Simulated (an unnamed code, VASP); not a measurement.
## HfSi2 in two plane-wave programs

Aim: how closely do two programs agree when they are given the same cell, functional and k mesh? The cell is taken from a series of runs on this material, whose earlier steps may have relaxed, scaled, displaced or heated it; both programs get it as it stands.

Main program and level: unnamed code; plane waves, with VASP 6.6.1 beside it; PBE.

## 1. Set-up

The structure is orthorhombic, space group Cmcm (No. 63). The conventional cell has a = 3.685 Å, b = 14.591 Å, c = 3.658 Å, α = 90.00°, β = 90.00°, γ = 90.00°. Nearest to Hf lie 10 Si at 2.69 to 3.03 Å. Nearest to Si lie 4 Si at 2.60 Å and 4 Hf at 2.79 Å. Nearest to Si lie 2 Si at 2.51 Å and 6 Hf at 2.69 to 3.03 Å. Farther neighbours are not listed.

Structure file:

```cif
data_structure
_symmetry_space_group_name_H-M 'P 1'
_symmetry_Int_Tables_number 1
_cell_length_a 5.1925
_cell_length_b 7.5245
_cell_length_c 5.1925
_cell_angle_alpha 100.007
_cell_angle_beta 89.586
_cell_angle_gamma 100.007
_cell_volume 196.69
loop_
_atom_site_label
_atom_site_type_symbol
_atom_site_fract_x
_atom_site_fract_y
_atom_site_fract_z
_atom_site_occupancy
Hf1 Hf 0.32200 0.78800 0.57200 1
Hf2 Hf 0.82200 0.78800 0.07200 1
Hf3 Hf 0.67800 0.21200 0.42800 1
Hf4 Hf 0.17800 0.21200 0.92800 1
Si5 Si 0.00000 0.50000 0.25000 1
Si6 Si 0.50000 0.50000 0.75000 1
Si7 Si 0.00000 0.50000 0.75000 1
Si8 Si 0.50000 0.50000 0.25000 1
Si9 Si 0.15450 0.11800 0.40450 1
Si10 Si 0.65450 0.11800 0.90450 1
Si11 Si 0.84550 0.88200 0.59550 1
Si12 Si 0.34550 0.88200 0.09550 1
```

## 2. VASP: single point, PBE

With cell and atoms fixed, the geometry can't cause a difference; cores, projectors, grids and the points listed under the comparison can.

Lines of VASP's logs that name or quote its potential files are left out.

INCAR

```
SYSTEM = HfSi2
PREC = Accurate
ENCUT = 400
EDIFF = 1E-06
NELM = 120
ISMEAR = -1
SIGMA = 0.08
LREAL = .FALSE.
ALGO = Normal
GGA = PE
NBANDS = 48
LASPH = .TRUE.
LORBIT = 11
LWAVE = .FALSE.
LCHARG = .FALSE.
ISIF = 2
GGA_COMPAT = .FALSE.
KPAR = 2
```

POSCAR

```
HfSi2
1.0
    3.6848947710      0.0000000000     -3.6583382620
   -1.8424473855      7.2954658314      0.0000000000
    3.6848947710      0.0000000000      3.6583382620
Hf Si
4 8
Direct
    0.3220000000      0.7880000000      0.5720000000
    0.8220000000      0.7880000000      0.0720000000
    0.6780000000      0.2120000000      0.4280000000
    0.1780000000      0.2120000000      0.9280000000
    1.0000000000      0.5000000000      0.2500000000
    0.5000000000      0.5000000000      0.7500000000
    1.0000000000      0.5000000000      0.7500000000
    0.5000000000      0.5000000000      0.2500000000
    0.1545000000      0.1180000000      0.4045000000
    0.6545000000      0.1180000000      0.9045000000
    0.8455000000      0.8820000000      0.5955000000
    0.3455000000      0.8820000000      0.0955000000
```

KPOINTS

```
Automatic mesh
0
Gamma
8 6 8
0 0 0
```

Potentials, in the order of the species: Hf_pv and Si (PBE family, release 64).

Launch:

```console
> mpirun -np 2 vasp_std
```

Numbers of over 12 decimals in the logs are rounded to 6 here.

Output:

```text
[banner, memory and clock lines left out]
running    2 mpi-ranks, on    1 nodes
 distrk:  each k-point on    1 cores,    2 groups
 distr:  one band on    1 cores,    1 groups

 POSCAR found type information on POSCAR HfSi
 POSCAR found :  2 types and      12 ions
 LDA part: xc-table for (Slater+PW92), standard interpolation
 POSCAR, INCAR and KPOINTS ok, starting setup
 FFT: planning ... GRIDC
 FFT: planning ... GRID_SOFT
 FFT: planning ... GRID
 WAVECAR not read
 entering main loop
       N       E                     dE             d eps       ncg     rms          rms(c)
DAV:   1     0.239249092878E+03    0.23925E+03   -0.30211E+04 11136   0.111E+03
DAV:   2    -0.750009336549E+02   -0.31425E+03   -0.30256E+03 13104   0.272E+02
DAV:   3    -0.920945750186E+02   -0.17094E+02   -0.16789E+02 13760   0.463E+01
DAV:   4    -0.924003673781E+02   -0.30579E+00   -0.30434E+00 13648   0.709E+00
DAV:   5    -0.924048569823E+02   -0.44896E-02   -0.44872E-02 13424   0.825E-01    0.918E+01
DAV:   6    -0.900209199151E+02    0.23839E+01   -0.68537E+00 12952   0.800E+00    0.568E+01
DAV:   7    -0.898737459779E+02    0.14717E+00   -0.23778E+00 13656   0.569E+00    0.610E+00
DAV:   8    -0.897857332226E+02    0.88013E-01   -0.50368E-01 12688   0.241E+00    0.189E+00
DAV:   9    -0.897879240465E+02   -0.21908E-02   -0.60248E-02 13696   0.812E-01    0.956E-01
DAV:  10    -0.897862576248E+02    0.16664E-02   -0.10597E-02 13400   0.307E-01    0.611E-01
DAV:  11    -0.897862300099E+02    0.27615E-04   -0.74201E-04 13160   0.984E-02    0.674E-02
DAV:  12    -0.897862240002E+02    0.60097E-05   -0.36379E-05 14160   0.214E-02    0.286E-02
DAV:  13    -0.897862229901E+02    0.10101E-05   -0.40721E-06 11032   0.819E-03    0.114E-02
DAV:  14    -0.897862229823E+02    0.77553E-08   -0.10628E-06  8496   0.359E-03
   1 F= -.89786223E+02 E0= -.89754789E+02  d E =-.628678E-01
```

Hardware: 2 MPI ranks of AMD EPYC 9R45 (Zen 5), shared host.

OUTCAR, selected parts (step 2):

```text
ion  position               nearest neighbor table
   1  0.322  0.788  0.572-  11 2.69  12 2.69  11 2.69  12 2.69   7 2.79   8 2.79   6 2.79   5 2.79
                            10 3.03   9 3.03   3 3.59   4 3.59   2 3.66   2 3.66   2 3.68   2 3.68
   2  0.822  0.788  0.072-  12 2.69  11 2.69  11 2.69  12 2.69   7 2.79   8 2.79   5 2.79   6 2.79
                             9 3.03  10 3.03   3 3.59   4 3.59   1 3.66   1 3.66   1 3.68   1 3.68
   3  0.678  0.212  0.428-  10 2.69   9 2.69   9 2.69  10 2.69   5 2.79   6 2.79   8 2.79   7 2.79
                            12 3.03  11 3.03   1 3.59   2 3.59   4 3.66   4 3.66   4 3.68   4 3.68
   4  0.178  0.212  0.928-   9 2.69  10 2.69   9 2.69  10 2.69   5 2.79   6 2.79   7 2.79   8 2.79
                            11 3.03  12 3.03   1 3.59   2 3.59   3 3.66   3 3.66   3 3.68   3 3.68
   5  0.000  0.500  0.250-   7 2.60   8 2.60   7 2.60   8 2.60   3 2.79   4 2.79   2 2.79   1 2.79

  LATTYP: Found a base centered monoclinic cell.
 ALAT       =     7.3697895420
 B/A-ratio  =     0.9927931432
 C/A-ratio  =     1.0209955303
 COS(beta)  =    -0.2448590543

 Subroutine GETGRP returns: Found  4 space group operations
 (whereof  2 operations were pure point group operations)

The static configuration has the point symmetry S_2 .
 The point group associated with its full space group is C_2h.

 Found    114 irreducible k-points:

   k-points           NKPTS =    114   k-points in BZ     NKDIM =    114   number of bands    NBANDS=     48

   dimension x,y,z NGX =    36 NGY =   50 NGZ =   36
   dimension x,y,z NGXF=    72 NGYF=  100 NGZF=   72

   ENCUT  =  400.0 eV  29.40 Ry    5.42 a.u.   8.47 12.27  8.47*2*pi/ulx,y,z

   NELECT =      72.0000    total number of electrons

 k-points in reciprocal lattice and weights: Automatic mesh
   0.00000000  0.00000000  0.00000000       0.003
   0.12500000 -0.00000000  0.00000000       0.010
   0.25000000 -0.00000000  0.00000000       0.010
   0.37500000 -0.00000000  0.00000000       0.010
   0.50000000 -0.00000000  0.00000000       0.005
   0.00000000  0.16666667  0.00000000       0.005
   0.12500000  0.16666667  0.00000000       0.010
   0.25000000  0.16666667  0.00000000       0.010
   0.37500000  0.16666667  0.00000000       0.010
[...]
0.50000000  0.33333333  0.50000000       0.005
   0.50000000  0.50000000  0.50000000       0.003

 average (electrostatic) potential at core
       1 -34.0862       2 -34.0862       3 -34.0862       4 -34.0862       5 -81.4469
       6 -81.4469       7 -81.4469       8 -81.4469       9 -81.3835      10 -81.3835
      11 -81.3835      12 -81.3835

 E-fermi :   8.3080

 k-point     1 :       0.0000    0.0000    0.0000
  band No.  band energies     occupation
    ...
     31       5.7754      2.00000
     32       5.8135      2.00000
     33       5.8135      2.00000
     34       6.0350      2.00000
     35       6.0869      2.00000
     36       8.4388      0.32616
     37       9.4155      0.00000
     38       9.6374      0.00000
     39       9.9582      0.00000
     40      10.0940      0.00000
    ...

 k-point     2 :       0.1250   -0.0000    0.0000
  band No.  band energies     occupation
    ...
     31       5.7305      2.00000
     32       5.9240      2.00000
     33       6.0217      2.00000
     34       6.2503      2.00000
     35       6.3229      2.00000
     36       8.7055      0.01380
     37       9.2647      0.00001
     38       9.2968      0.00001
     39       9.7245      0.00000
     40       9.8017      0.00000
    ...

 k-point     3 :       0.2500   -0.0000    0.0000
  band No.  band energies     occupation
    ...
     32       6.1250      2.00000
     33       6.2004      2.00000
     34       6.3778      2.00000
     35       6.8185      2.00000
     36       8.2881      1.12329
     37       8.5206      0.13091
     38       9.2164      0.00002
     39       9.4608      0.00000
     40       9.8717      0.00000
     41       9.9360      0.00000
    ...

  Total        0.7890164     -1.4272919     -0.0467971     -0.0025868      0.0000000      0.0000000
  in kB        6.4269460    -11.6260290     -0.3811865     -0.0210712      0.0000000      0.0000000
  external PRESSURE =      -1.8600898 kB  Pullay stress =       0.0000000 kB

  energy-cutoff  :      400.00
  volume of cell :      196.69
      direct lattice vectors                 reciprocal lattice vectors
     3.684894771  0.000000000 -3.658338262     0.135689085  0.034267860 -0.136674076
    -1.842447386  7.295465831  0.000000000     0.000000000  0.137071439  0.000000000
     3.684894771  0.000000000  3.658338262     0.135689085  0.034267860  0.136674076

 POSITION                                       TOTAL-FORCE (eV/Angst)
 -----------------------------------------------------------------------------------
      1.84245      5.74883      0.91458         0.000385      0.156111      0.000000
      1.84245      5.74883     -2.74375         0.000385      0.156111      0.000000
      3.68489      1.54664     -0.91458        -0.000385     -0.156111      0.000000
      3.68489      1.54664      2.74375        -0.000385     -0.156111      0.000000
      0.00000      3.64773      0.91458        -0.000838      0.042697      0.000000
      3.68489      3.64773      0.91458        -0.000838      0.042697      0.000000
      1.84245      3.64773      2.74375         0.000838     -0.042697      0.000000
      1.84245      3.64773     -0.91458         0.000838     -0.042697      0.000000
      1.84245      0.86086      0.91458        -0.000037     -0.646127      0.000000
      5.52734      0.86086      0.91458        -0.000037     -0.646127      0.000000
      3.68489      6.43460     -0.91458         0.000037      0.646127      0.000000
      0.00000      6.43460     -0.91458         0.000037      0.646127      0.000000
 -----------------------------------------------------------------------------------
    total drift:                                0.000000      0.000000     -0.000000

  FREE ENERGIE OF THE ION-ELECTRON SYSTEM (eV)
  ---------------------------------------------------
  free  energy   TOTEN  =       -89.7862229823 eV

  energy  without entropy=      -89.7233552284  energy(sigma->0) =      -89.75478911

 total charge
# of ion       s       p       d       tot
------------------------------------------
    1        0.281   6.425   1.792   8.498
    2        0.281   6.425   1.792   8.498
    3        0.281   6.425   1.792   8.498
    4        0.281   6.425   1.792   8.498
    5        0.752   0.868   0.000   1.620
    6        0.752   0.868   0.000   1.620
    7        0.752   0.868   0.000   1.620
    8        0.752   0.868   0.000   1.620
    9        0.779   0.904   0.000   1.684
   10        0.779   0.904   0.000   1.684
   11        0.779   0.904   0.000   1.684
   12        0.779   0.904   0.000   1.684
--------------------------------------------------
tot          7.251  32.786   7.169  47.206

[... 3 further parts left out ...]
```

Harder data sets than Hf_pv exist (the GW ones), and pressures, volumes and forces can shift noticeably with them.

## 3. The unnamed code: single point, PBE

Unnamed-code runs on PAW files that the input asks for by source.

The same cell, functional, mesh and smearing now go to the unnamed code, which takes its cutoff from its data sets.

input.yaml

```yaml
crystal:
  lattice:
    - [3.684894771, 0.0, -3.658338262]
    - [-1.8424473855, 7.2954658314, 0.0]
    - [3.684894771, 0.0, 3.658338262]
  atoms:
    - { symbol: Hf, position: [0.322, 0.788, 0.572] }
    - { symbol: Hf, position: [0.822, 0.788, 0.072] }
    - { symbol: Hf, position: [0.678, 0.212, 0.428] }
    - { symbol: Hf, position: [0.178, 0.212, 0.928] }
    - { symbol: Si, position: [0.0, 0.5, 0.25] }
    - { symbol: Si, position: [0.5, 0.5, 0.75] }
    - { symbol: Si, position: [0.0, 0.5, 0.75] }
    - { symbol: Si, position: [0.5, 0.5, 0.25] }
    - { symbol: Si, position: [0.1545, 0.118, 0.4045] }
    - { symbol: Si, position: [0.6545, 0.118, 0.9045] }
    - { symbol: Si, position: [0.8455, 0.882, 0.5955] }
    - { symbol: Si, position: [0.3455, 0.882, 0.0955] }
kpoints:
  mp_grid: { grid: [8, 6, 8] }
scf:
  occupations: { method: fermi_dirac, width: 0.08 }
  n_extra_bands: 10
hamiltonian:
  xc: pbe
  pseudopotentials: { kind: paw, source: dft }
output:
  forces: true
  core_levels:
    shells: { Hf: ["4f"] }
    counted_from: fermi_level
    add_spin: false
```

Launch:

```console
> dft run input.yaml --threads 4 --pin off --max-ram 14336MiB --backend cpu --events-out ev --progress --plain --runs-dir out
```

Output:

```text
scf.n_extra_bands = 10 over 68 filled bands (N_el = 136.0): the run solves 78 bands
Engine: dft, aarch64-unknown-linux-gnu
Pseudopotentials: kind: paw
Pseudopotential: Hf, paw, valence charge 26, recommended cutoff 520 eV (normal), Hf.paw
Pseudopotential: Si, paw, valence charge 4, recommended cutoff 460 eV (normal), Si.paw
Functional definition: PBE
  parameter kappa = 0.804
  parameter beta = 0.066725
  exchange = pbe_x(kappa = kappa, mu = beta*pi^2/3)
  correlation = pbe_c(beta = beta)
Crystal: 12 atoms, lattice volume = 196.694 Å³
Basis set: ecut = 520 eV, 5321 PW (Γ), exchange–correlation on 80×120×80 points (8 copies of the dense FFT grid, shifted against one another)
Bands: 78, of which v1, the nominal top of the filled ones, is band 68 counted from 1 (67 counted from 0)
Symmetry: 8 space group operations
Space group: Cmcm (ITA 63), of the structure as read, at distance tolerance 5.8e-5 Å
k-points: 114 of 384
Non-local potential: Hf, projectors of the file, l = 0: 3, l = 1: 3, l = 2: 2, l = 3: 3
Non-local potential: Si, projectors of the file, l = 0: 2, l = 1: 3, l = 2: 1
PAW form: soft (Blöchl's): semilocal exchange-correlation on the pseudo side does not see the compensation charge
PAW one-centre angular grid: Hf, 590 points (default); XC on 96 Gauss nodes
PAW one-centre angular grid: Si, 110 points (default); XC on 64 Gauss nodes
Initial density: superposition of atomic densities (chi_scale 0.1, normalization cell, long waves kept (reshape's long-wave potential 0.07 eV rms))
Initial wavefunctions: pseudopotential atomic-orbital guess
Functional: x = pbe(κ = 0.804, μ = 0.219515), c = pbe(β = 0.066725)
SCF iter   1: F=—  HF=-68043.261755 eV  |F-HF|=—  |Δ(HF+E_count)|=         —  Δρ=3.31e-2  dr2=3.90e0  ethr=3.10e-3  ⟨swp⟩=8.1  Hψ=36959  notcnv=0
preconditioner: auto → Kerker (q_TF=auto, 2.566 Å⁻¹)  [metal: Δε(μ)=0.026 eV  Ē_g=10.327 eV  σ=0.080 eV  W_gap=0.08  n_scr=50 (ndim 8)  ℏωp=27.0 eV  f_vac=0.000  D(μ)=2.52/eV (n_scr^D=10)]
SCF iter   2: F=—  HF=-68042.852906 eV  |F-HF|=—  |Δ(HF+E_count)|=   4.09e-1  Δρ=2.07e-2  dr2=1.69e0  ethr=2.87e-3  ⟨swp⟩=1.2  Hψ=10411  notcnv=0
SCF iter   3: F=—  HF=-68042.559640 eV  |F-HF|=—  |Δ(HF+E_count)|=   2.93e-1  Δρ=4.22e-3  dr2=4.65e-2  ethr=1.24e-3  ⟨swp⟩=3.4  Hψ=13474  notcnv=0  defer=5
SCF iter   4: F=—  HF=-68042.538444 eV  |F-HF|=—  |Δ(HF+E_count)|=   2.12e-2  Δρ=2.53e-3  dr2=1.13e-2  ethr=3.42e-5  ⟨swp⟩=2.1  Hψ=18189  notcnv=0  defer=5
SCF iter   5: F=—  HF=-68042.534834 eV  |F-HF|=—  |Δ(HF+E_count)|=   3.61e-3  Δρ=8.74e-4  dr2=2.30e-3  ethr=8.29e-6  ⟨swp⟩=2.0  Hψ=12713  notcnv=0  defer=5
SCF iter   6: F=—  HF=-68042.534704 eV  |F-HF|=—  |Δ(HF+E_count)|=   1.30e-4  Δρ=2.03e-4  dr2=1.12e-4  ethr=1.69e-6  ⟨swp⟩=2.0  Hψ=11134  notcnv=0  defer=5
SCF iter   7: F=—  HF=-68042.534682 eV  |F-HF|=—  |Δ(HF+E_count)|=   2.26e-5  Δρ=2.71e-5  dr2=3.07e-6  ethr=8.26e-8  ⟨swp⟩=2.0  Hψ=12509  notcnv=0  defer=5
SCF iter   8: F=—  HF=-68042.534412 eV  |F-HF|=—  |Δ(HF+E_count)|=   2.70e-4  Δρ=5.97e-6  dr2=1.13e-7  ethr=2.26e-9  ⟨swp⟩=2.0  Hψ=14856  notcnv=0  defer=5
SCF iter   9: F=-68042.534412 eV  HF=-68042.534412 eV  |F-HF|=9.14e-9  |Δ(HF+E_count)|=   3.49e-8  Δρ=1.51e-6  dr2=8.93e-9  ethr=7.35e-11  ⟨swp⟩=8.6  Hψ=39544  notcnv=0
SCF 1 converged in 9 iterations: F = -68042.534412 eV  dr2 = 8.93e-9
  greatest PAW one-centre occupation: 0.995 electrons in one spin orbital (limit 2), on the Hf atom at site 3 (counted from 0), in its partial waves of l = 3
── core hole 1/1: 4f of Hf 0 ──
── 4f of Hf 0: 15.705 eV over the cell without the hole, in 10 iterations ──
SCF converged after 9 iterations
Free energy (F): -68042.534412 eV
Harris-Foulkes:  -68042.534412 eV  (|F-HF|=9.14e-9)
Internal energy: -68042.471947 eV  (E = F + TS)
E sigma→0 (E₀):  -68042.503179 eV
Entropy (-TS):   -0.062466 eV (-5.205 meV/atom)
Fermi energy:    14.790526 eV
--- Per-component energies (eV) ---
  E_band       = -132.228429
  E_kinetic    = 2121.216126
  E_local      = -40892.534225  (includes V_loc(G=0)·N_el)
  E_nonlocal   = 9945.883039
  E_hartree    = 14681.750170
  E_xc         = -2736.138730
  E_vxc        = -1427.671167  (∫ρ·V_xc dr)
  E_paw        = -33246.864466  (= ΣΔE_a)
  E_vpaw       = 757.380594  (= ΣTr[D̂ρ^β])
  E_aug_tail   = 0.000171  (compensation charges beyond the density's cutoff)
  E_ewald      = -17915.784031
  E_smearing   = -0.062466  (= −TS)
  E_closure    = -0.000000  (closes the sum)
  Σ components = -68042.534412   (vs F -68042.534412, Δ=0.00e0)
--- Forces (eV/Å), atoms counted from 1 ---
  atom   1  Hf     0.00046593     0.15339396     0.00000000
  atom   2  Hf     0.00046593     0.15339396     0.00000000
  atom   3  Hf    -0.00046593    -0.15339396    -0.00000000
  atom   4  Hf    -0.00046593    -0.15339396    -0.00000000
  atom   5  Si    -0.00082619     0.04295011     0.00000000
  atom   6  Si    -0.00082619     0.04295011     0.00000000
  atom   7  Si     0.00082619    -0.04295011    -0.00000000
  atom   8  Si     0.00082619    -0.04295011    -0.00000000
  atom   9  Si     0.00006928    -0.63112730    -0.00000000
  atom  10  Si     0.00006928    -0.63112730    -0.00000000
  atom  11  Si    -0.00006928     0.63112730     0.00000000
  atom  12  Si    -0.00006928     0.63112730     0.00000000
  max |Σ_I F_I| component: 5.20e-18 eV/Å
--- Band table (eV; the first three rows and the last of 114) ---
  k-point 0: bands = [... 64 lower, 12.2849, 12.5254, 12.5680, 14.9323, 15.9079, 16.1102, 16.4304, 16.5632, ... 6 higher]
  k-point 1: bands = [... 64 lower, 12.4984, 12.7286, 12.8099, 15.1963, 15.7444, 15.7768, 16.2025, 16.2907, ... 6 higher]
  k-point 2: bands = [... 64 lower, 12.6773, 12.8553, 13.3017, 14.7686, 15.0066, 15.7033, 15.9393, 16.3554, ... 6 higher]
  k-point 113: bands = [... 64 lower, 13.8661, 13.8661, 13.9265, 14.2834, 14.3558, 14.8036, 14.8036, 15.5958, ... 6 higher]
--- Core levels from the Fermi level (as output.core_levels.counted_from types it; a hole's nearest image at 5.2 Å) ---
  the holes have no spin, as output.core_levels.add_spin types it
  atom         alike  shell      binding/eV   shift/eV difference/eV images/eV   SCF
  Hf 0             4     4f          15.705     +0.000        15.705         –    10
  the dataset of Hf with a 4f hole: scattering error 0.005 eV; free atom: Dirac core, large and small components
  the two lines of Hf's 4f: 4f5/2 +0.952 eV and 4f7/2 -0.714 eV off its levels, 3 : 4 in strength
```

Wall time 2.4 min (4 threads of Arm Neoverse V1, shared host); peak memory 1.9 GiB.

In the SCF lines HF is the Harris–Foulkes energy and dr2 the Hartree energy of the density residual, in eV; the loop may stop once dr2 is under the threshold and the program's other checks hold. Hψ counts applications of the Hamiltonian.

## 4. Side by side

Known differences besides the potentials themselves: the data sets hold 136 valence electrons in the unnamed code (on PAW files that the input asks for by source) and 72 in VASP; the cutoff is 520 eV in the unnamed code and 400 eV in VASP. Total energies have different zeros and are not compared.

Forces on 7 of the 12 atoms, those with the largest forces and the largest differences (eV/Å; atoms numbered as in POSCAR):

| atom | unnamed code x, y, z | VASP x, y, z |
| --- | --- | --- |
| Hf1 | 0.000, 0.153, 0.000 | 0.000, 0.156, 0.000 |
| Hf2 | 0.000, 0.153, 0.000 | 0.000, 0.156, 0.000 |
| Hf3 | 0.000, -0.153, 0.000 | 0.000, -0.156, 0.000 |
| Si9 | 0.000, -0.631, 0.000 | 0.000, -0.646, 0.000 |
| Si10 | 0.000, -0.631, 0.000 | 0.000, -0.646, 0.000 |
| Si11 | 0.000, 0.631, 0.000 | 0.000, 0.646, 0.000 |
| Si12 | 0.000, 0.631, 0.000 | 0.000, 0.646, 0.000 |

The forces differ by 5.1 meV/Å r.m.s., which is 2.3 % of the r.m.s. force of 0.222 eV/Å (both taken over all components).

## 5. What came out

* r.m.s. force difference (single point, PBE): 2.3 % of the r.m.s. force

In words: The r.m.s. force difference is 2.3 % of the r.m.s. force (single point, PBE), within the 3 % picked in this series as the mark of a large difference. The data sets hold unlike numbers of valence electrons (136 in the unnamed code and 72 in VASP), so part of the differences may come from the potentials. Such differences can come from data sets, numerical settings and the points named under the comparisons, not from the functional's error against experiment.

[Lines on the potential files, build, host, timing and source positions are cut from VASP's logs without a mark.]

[Logs are printed without paths, hosts, clocks, repeated set-up lines and the standing remarks that a program may print on its own settings, such as how far it seeks lower states.]

[Hosts, paths, dates, database ids (printed as entryN), source tags and the programs' standing remarks are cut or masked in the printed files.]

[VASP runs that did not converge can be left out without a line of their own.]
